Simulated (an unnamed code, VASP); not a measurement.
# Cross-check of SmS between VASP and the unnamed code

One calculation is typed for both programs; each brings its own data sets and cutoff. How far apart do they land? The cell comes out of the VASP series on this material, whose earlier steps may have relaxed, scaled or displaced it; both programs get it as it stands.

Calculated with the unnamed code; plane waves, with VASP 6.6.1 beside it; relaxation of cell and atoms at LDA.

In doubt: warnings of the run leave room for a lower electronic state, so energies may not be the lowest and differences between runs may mislead; a part-filled 4f shell, where there is one, can sit in one of many states, so energies may not be the lowest and differences between runs may mislead; derivatives with an open 4f shell can jump between states, which bears on forces and vibrations.

## Step 1: Set-up

Symmetry: R-3m, No. 166, trigonal system. Conventional cell: a = 3.970 Å, b = 3.970 Å, c = 9.783 Å, α = 90.00°, β = 90.00°, γ = 120.00°. Nearest to Sm lie 6 S at 2.81 Å. Nearest to S lie 6 Sm at 2.81 Å. Farther neighbours and most contacts between anions are not listed.

As a file:

```xyz
4
Lattice="0.0000 2.8075 2.8075 2.8075 0.0000 2.8075 5.6372 5.6372 -0.0223" Properties=species:S:1:pos:R:3 pbc="T T T"
Sm    2.8130    2.8130    2.8019
Sm    5.6316    5.6316    2.7907
S     0.0000    0.0000    0.0000
S     2.8186    2.8186   -0.0111
```

## Step 2: VASP: relaxation of cell and atoms, LDA

The relaxed volume is the usual yardstick between codes: its relative difference is about their pressure difference at one cell divided by the bulk modulus.

Lines of VASP's logs that name or quote its potential files are left out.

Input file INCAR:

```
SYSTEM = SmS
PREC = Accurate
ENCUT = 450
EDIFF = 1E-06
NELM = 150
ISMEAR = 0
SIGMA = 0.03
LREAL = .FALSE.
ALGO = Normal
GGA = CA
NBANDS = 30
ISPIN = 2
MAGMOM = 5 -5 0 0
LMAXMIX = 6
AMIX = 0.2
BMIX = 1E-04
AMIX_MAG = 0.8
BMIX_MAG = 1E-04
LORBIT = 11
LWAVE = .FALSE.
LCHARG = .FALSE.
KPAR = 4
IBRION = 2
NSW = 50
ISIF = 3
EDIFFG = -0.004
```

Input file POSCAR:

```
SmS
1.0
    0.0000000000      2.8074656600      2.8074656600
    2.8074656600      0.0000000000      2.8074656600
    5.6372203502      5.6372203502     -0.0222890303
Sm S
2 2
Direct
    0.5000000000      0.5000000000      0.2500000000
    0.5000000000      0.5000000000      0.7500000000
    0.0000000000      0.0000000000      0.0000000000
    0.0000000000      0.0000000000      0.5000000000
```

Input file KPOINTS:

```
Automatic mesh
0
Gamma
6 6 6
0 0 0
```

Potentials, in the order of the species: Sm and S (PBE family, release 64).

Started as:

```sh
> mpirun -np 4 vasp_std
```

Numbers of over 12 decimals in the logs are rounded to 6 here.

Log:

```text
[banner, memory and clock lines left out]
running    4 mpi-ranks, on    1 nodes
 distrk:  each k-point on    1 cores,    4 groups
 distr:  one band on    1 cores,    1 groups

 POSCAR found type information on POSCAR SmS
 POSCAR found :  2 types and       4 ions
|                                                                             |
|               ----> ADVICE to this user running VASP <----                  |
|                                                                             |
|     You enforced a specific xc type in the INCAR file but a different       |
|     [... a line on the potential file left out ...]
|     I HOPE YOU KNOW WHAT YOU ARE DOING!                                     |
|                                                                             |

 LDA part: xc-table for (Slater(with rela. corr.)+CA(PZ))
 , standard interpolation
 POSCAR, INCAR and KPOINTS ok, starting setup
 FFT: planning ... GRIDC
 FFT: planning ... GRID_SOFT
 FFT: planning ... GRID
 WAVECAR not read
 entering main loop
       N       E                     dE             d eps       ncg     rms          rms(c)
DAV:   1     0.344850871852E+03    0.34485E+03   -0.14122E+04  5084   0.508E+03
DAV:   2     0.597872963483E+02   -0.28506E+03   -0.25773E+03  5394   0.434E+02
DAV:   3    -0.217031856665E+02   -0.81490E+02   -0.78667E+02  6506   0.286E+02
DAV:   4    -0.325371644636E+02   -0.10834E+02   -0.10731E+02  7172   0.889E+01
DAV:   5    -0.342101651281E+02   -0.16730E+01   -0.16608E+01  7554   0.301E+01    0.488E+01
DAV:   6    -0.378940258253E+02   -0.36839E+01   -0.25429E+01  6920   0.709E+01    0.536E+01
DAV:   7    -0.377632381520E+02    0.13079E+00   -0.29502E+00  6802   0.258E+01    0.354E+01
DAV:   8    -0.376642768437E+02    0.98961E-01   -0.83138E+00  6158   0.441E+01    0.266E+01
DAV:   9    -0.374446520078E+02    0.21962E+00   -0.28342E+00  6662   0.254E+01    0.160E+01
DAV:  10    -0.374666856769E+02   -0.22034E-01   -0.50614E-01  7560   0.626E+00    0.103E+01
DAV:  11    -0.374632047270E+02    0.34809E-02   -0.10135E-01  7460   0.391E+00    0.768E+00
DAV:  12    -0.374660989758E+02   -0.28942E-02   -0.46361E-02  7424   0.185E+00    0.711E+00
DAV:  13    -0.374624706557E+02    0.36283E-02   -0.94324E-02  6860   0.425E+00    0.656E+00
DAV:  14    -0.374648740502E+02   -0.24034E-02   -0.81449E-03  7544   0.972E-01    0.559E+00
[...]
DAV:  21    -0.374625458609E+02    0.47999E-05   -0.53067E-04  7638   0.270E-01    0.213E-01
DAV:  22    -0.374625512051E+02   -0.53442E-05   -0.31050E-04  7420   0.230E-01    0.149E-01
DAV:  23    -0.374625715986E+02   -0.20393E-04   -0.14567E-04  6472   0.147E-01    0.508E-02
DAV:  24    -0.374625762711E+02   -0.46725E-05   -0.38166E-05  6214   0.744E-02    0.319E-02
DAV:  25    -0.374625733158E+02    0.29553E-05   -0.87640E-06  4974   0.349E-02    0.232E-02
DAV:  26    -0.374625731310E+02    0.18480E-06   -0.12185E-05  3232   0.473E-02    0.141E-02
DAV:  27    -0.374625741999E+02   -0.10690E-05   -0.48225E-06  3268   0.334E-02    0.990E-03
DAV:  28    -0.374625742377E+02   -0.37728E-07   -0.14674E-06  3296   0.239E-02
   1 F= -.37462574E+02 E0= -.37456167E+02  d E =-.374626E+02  mag=    -0.0000
[...]
2 F= -.37462703E+02 E0= -.37456326E+02  d E =-.128781E-03  mag=    -0.0000
[...]
3 F= -.37462760E+02 E0= -.37456369E+02  d E =-.185911E-03  mag=    -0.0000
 curvature:  -0.32 expect dE=-0.216E-04 dE for cont linesearch -0.209E-04
 ZBRENT: interpolating
 opt :   0.7682  next Energy=   -37.462773 (dE=-0.199E-03)
 bond charge predicted
       N       E                     dE             d eps       ncg     rms          rms(c)
DAV:   1    -0.374634494818E+02   -0.69012E-03   -0.59604E-03  7064   0.101E+00    0.391E-01
DAV:   2    -0.374629616458E+02    0.48784E-03   -0.11975E-02  5896   0.163E+00    0.328E-01
DAV:   3    -0.374627703159E+02    0.19133E-03   -0.14325E-03  6216   0.631E-01    0.823E-02
DAV:   4    -0.374627618013E+02    0.85146E-05   -0.13153E-04  7608   0.131E-01    0.492E-02
DAV:   5    -0.374627561622E+02    0.56391E-05   -0.24285E-05  6458   0.365E-02    0.275E-02
DAV:   6    -0.374627532883E+02    0.28739E-05   -0.49033E-06  4400   0.333E-02    0.172E-02
DAV:   7    -0.374627519413E+02    0.13470E-05   -0.57718E-06  4990   0.264E-02    0.136E-02
DAV:   8    -0.374627515576E+02    0.38364E-06   -0.38760E-06  4004   0.304E-02
   4 F= -.37462752E+02 E0= -.37456367E+02  d E =-.177320E-03  mag=    -0.0000
 curvature:  -0.20 expect dE=-0.183E-05 dE for cont linesearch -0.210E-06
 trial: gam= 0.05739 g(F)=  0.963E-58 g(S)=  0.925E-05 ort =-0.252E-04 (trialstep = 0.954E+00)
 search vector abs. value=  0.833E-05
 reached required accuracy - stopping structural energy minimisation
```

Hardware: 4 MPI ranks of Intel Xeon Platinum 8488C (Sapphire Rapids), shared host.

Parts of OUTCAR (step 2):

```text
ion  position               nearest neighbor table
   1  0.500  0.500  0.250-   3 2.81   4 2.81   3 2.81   4 2.81   3 2.81   4 2.81
   2  0.500  0.500  0.750-   3 2.81   4 2.81   3 2.81   4 2.81   4 2.81   3 2.81
   3  0.000  0.000  0.000-   1 2.81   2 2.81   1 2.81   2 2.81   2 2.81   1 2.81
   4  0.000  0.000  0.500-   1 2.81   2 2.81   1 2.81   2 2.81   1 2.81   2 2.81

  LATTYP: Found a trigonal (rhomboedric) cell.
 ALAT       =     6.9132681483
 COS(alpha) =     0.8350842627

 Subroutine GETGRP returns: Found 12 space group operations
 (whereof 12 operations were pure point group operations)

The static configuration has the point symmetry D_3d.

 Found     32 irreducible k-points:

   k-points           NKPTS =     32   k-points in BZ     NKDIM =     32   number of bands    NBANDS=     30

   dimension x,y,z NGX =    28 NGY =   28 NGZ =   56
   dimension x,y,z NGXF=    56 NGYF=   56 NGZF=  112

   ENCUT  =  450.0 eV  33.07 Ry    5.75 a.u.   6.87  6.87 13.79*2*pi/ulx,y,z

   NELECT =      44.0000    total number of electrons

 k-points in reciprocal lattice and weights: Automatic mesh
   0.00000000  0.00000000  0.00000000       0.005
   0.16666667  0.00000000  0.00000000       0.028
   0.33333333  0.00000000 -0.00000000       0.028
   0.50000000  0.00000000 -0.00000000       0.014
   0.16666667  0.16666667 -0.00000000       0.028
   0.33333333  0.16666667  0.00000000       0.056
   0.50000000  0.16666667 -0.00000000       0.056
  -0.33333333  0.16666667 -0.00000000       0.056
  -0.16666667  0.16666667  0.00000000       0.028
[...]
0.00000000  0.00000000  0.50000000       0.005
   0.50000000  0.00000000  0.50000000       0.014

 average (electrostatic) potential at core
       1 -38.7214       2 -38.7214       3 -86.6359       4 -86.6359

 E-fermi :   5.0908

 spin component 1
 k-point     1 :       0.0000    0.0000    0.0000
  band No.  band energies     occupation
    ...
     16       2.4914      1.00000
     17       4.9139      1.00000
     18       4.9139      1.00000
     19       4.9139      1.00000
     20       5.0223      0.99938
     21       5.2018      0.00000
     22       5.3189      0.00000
     23       5.3189      0.00000
     24       6.2213      0.00000
     25       6.2841      0.00000
    ...

 k-point     2 :       0.1667    0.0000    0.0000
  band No.  band energies     occupation
    ...
     17       4.8658      1.00000
     18       4.9024      1.00000
     19       4.9114      1.00000
     20       4.9797      1.00000
     21       5.0288      0.99825
     22       5.1198      0.08553
     23       5.1676      0.00015
     24       6.4684      0.00000
     25       6.6307      0.00000
     26       6.8465      0.00000
    ...

 k-point     3 :       0.3333    0.0000   -0.0000
  band No.  band energies     occupation
    ...
     18       4.8829      1.00000
     19       4.9118      1.00000
     20       4.9415      1.00000
     21       4.9445      1.00000
     22       5.0403      0.99138
     23       5.1574      0.00085
     24       5.3587      0.00000
     25       7.1564      0.00000
     26       7.9979      0.00000
     27       8.0605      0.00000
    ...

 k-point     4 :       0.5000    0.0000   -0.0000
  band No.  band energies     occupation
    ...
     18       4.8612      1.00000
     19       4.9257      1.00000
     20       4.9348      1.00000
     21       4.9444      1.00000
     22       5.0146      0.99984
     23       5.1165      0.11275
     24       5.2166      0.00000
     25       7.8552      0.00000
     26       8.3078      0.00000
     27       8.4425      0.00000
    ...

 k-point     5 :       0.1667    0.1667   -0.0000
  band No.  band energies     occupation
    ...
     17       4.8452      1.00000
     18       4.8956      1.00000
     19       4.9017      1.00000
     20       4.9797      1.00000
     21       5.0386      0.99302
     22       5.1402      0.00995
     23       5.2265      0.00000
     24       5.5759      0.00000
     25       7.2144      0.00000
     26       7.4402      0.00000
    ...

 k-point     6 :       0.3333    0.1667    0.0000
  band No.  band energies     occupation
    ...
     18       4.8348      1.00000
     19       4.9162      1.00000
     20       4.9487      1.00000
     21       4.9613      1.00000
     22       5.0414      0.99011
     23       5.1056      0.24236
     24       5.8527      0.00000
     25       6.1528      0.00000
     26       8.1058      0.00000
     27       8.2128      0.00000
    ...

  Total        0.0077805      0.0077805      0.0077805      0.0098766     -0.0098766     -0.0098766
  in kB        0.1404992      0.1404992      0.1404992      0.1783496     -0.1783496     -0.1783496
  external PRESSURE =       0.1404992 kB  Pullay stress =       0.0000000 kB

  energy-cutoff  :      450.00
  volume of cell :       88.72
      direct lattice vectors                 reciprocal lattice vectors
     0.000000000  2.803773359  2.803773359    -0.177954944  0.178707266  0.177954944
     2.803773359  0.000000000  2.803773359     0.178707266 -0.177954944  0.177954944
     5.631353814  5.631353814 -0.023807097     0.088601311  0.088601311 -0.088601311

 POSITION                                       TOTAL-FORCE (eV/Angst)
 -----------------------------------------------------------------------------------
      2.80973      2.80973      2.79782        -0.000000      0.000000     -0.000000
      5.62540      5.62540      2.78592         0.000000      0.000000      0.000000
      8.43513      5.63135      2.77997         0.000000     -0.000000      0.000000
      5.61945      2.81568      2.79187         0.000000     -0.000000      0.000000
 -----------------------------------------------------------------------------------
    total drift:                                0.000000      0.000000      0.000000

  FREE ENERGIE OF THE ION-ELECTRON SYSTEM (eV)
  ---------------------------------------------------
  free  energy   TOTEN  =       -37.4627515576 eV

  energy  without entropy=      -37.4499818293  energy(sigma->0) =      -37.45636669

 reached required accuracy - stopping structural energy minimisation

 total charge
# of ion       s       p       d       f       tot
--------------------------------------------------
    1        2.017   5.632   0.478   5.491  13.618
    2        2.017   5.632   0.478   5.491  13.618
    3        1.313   2.435   0.000   0.000   3.748
    4        1.313   2.435   0.000   0.000   3.748
--------------------------------------------------
tot          6.661  16.134   0.956  10.982  34.733

 magnetization (x)
# of ion       s       p       d       f       tot
--------------------------------------------------
    1       -0.009  -0.064   0.059   5.419   5.405
    2        0.009   0.064  -0.059  -5.419  -5.405
    3        0.000   0.000   0.000   0.000   0.000
    4        0.000   0.000   0.000   0.000   0.000
--------------------------------------------------
tot          0.000   0.000  -0.000  -0.000  -0.000

[... 1 further part left out ...]
```

CONTCAR:

```
SmS
   1.00000000000000
     0.0000000000000225    2.8037733585584372    2.8037733585583924
     2.8037733585584372    0.0000000000000225    2.8037733585583924
     5.6313538142330346    5.6313538142330346   -0.0238070972159830
  Sm              S
     2     2
Direct
     0.5000000000000000    0.5000000000000000    0.2500000000000000
     0.5000000000000000    0.5000000000000000    0.7500000000000000
     0.0000000000000000    1.0000000000000000    1.0000000000000000
     0.0000000000000000    1.0000000000000000    0.5000000000000000
```

Without U or exact exchange the f electrons of Sm come out too delocalised, which can shrink the cell and pin f bands at the Fermi level. The PAW data sets were made with PBE, a small mismatch for LDA. The run keeps the 12 symmetry operations of its start, so it cannot find a distortion of lower symmetry.

[end of part 1 of 2]

[Lines on the potential files, build, host, timing and source positions are cut from VASP's logs without a mark.]

[Logs are printed without paths, hosts, clocks, repeated set-up lines and the standing remarks that a program may print on its own settings, such as how far it seeks lower states.]

[Hosts, paths, dates, database ids (printed as entryN), source tags and the programs' standing remarks are cut or masked in the printed files.]
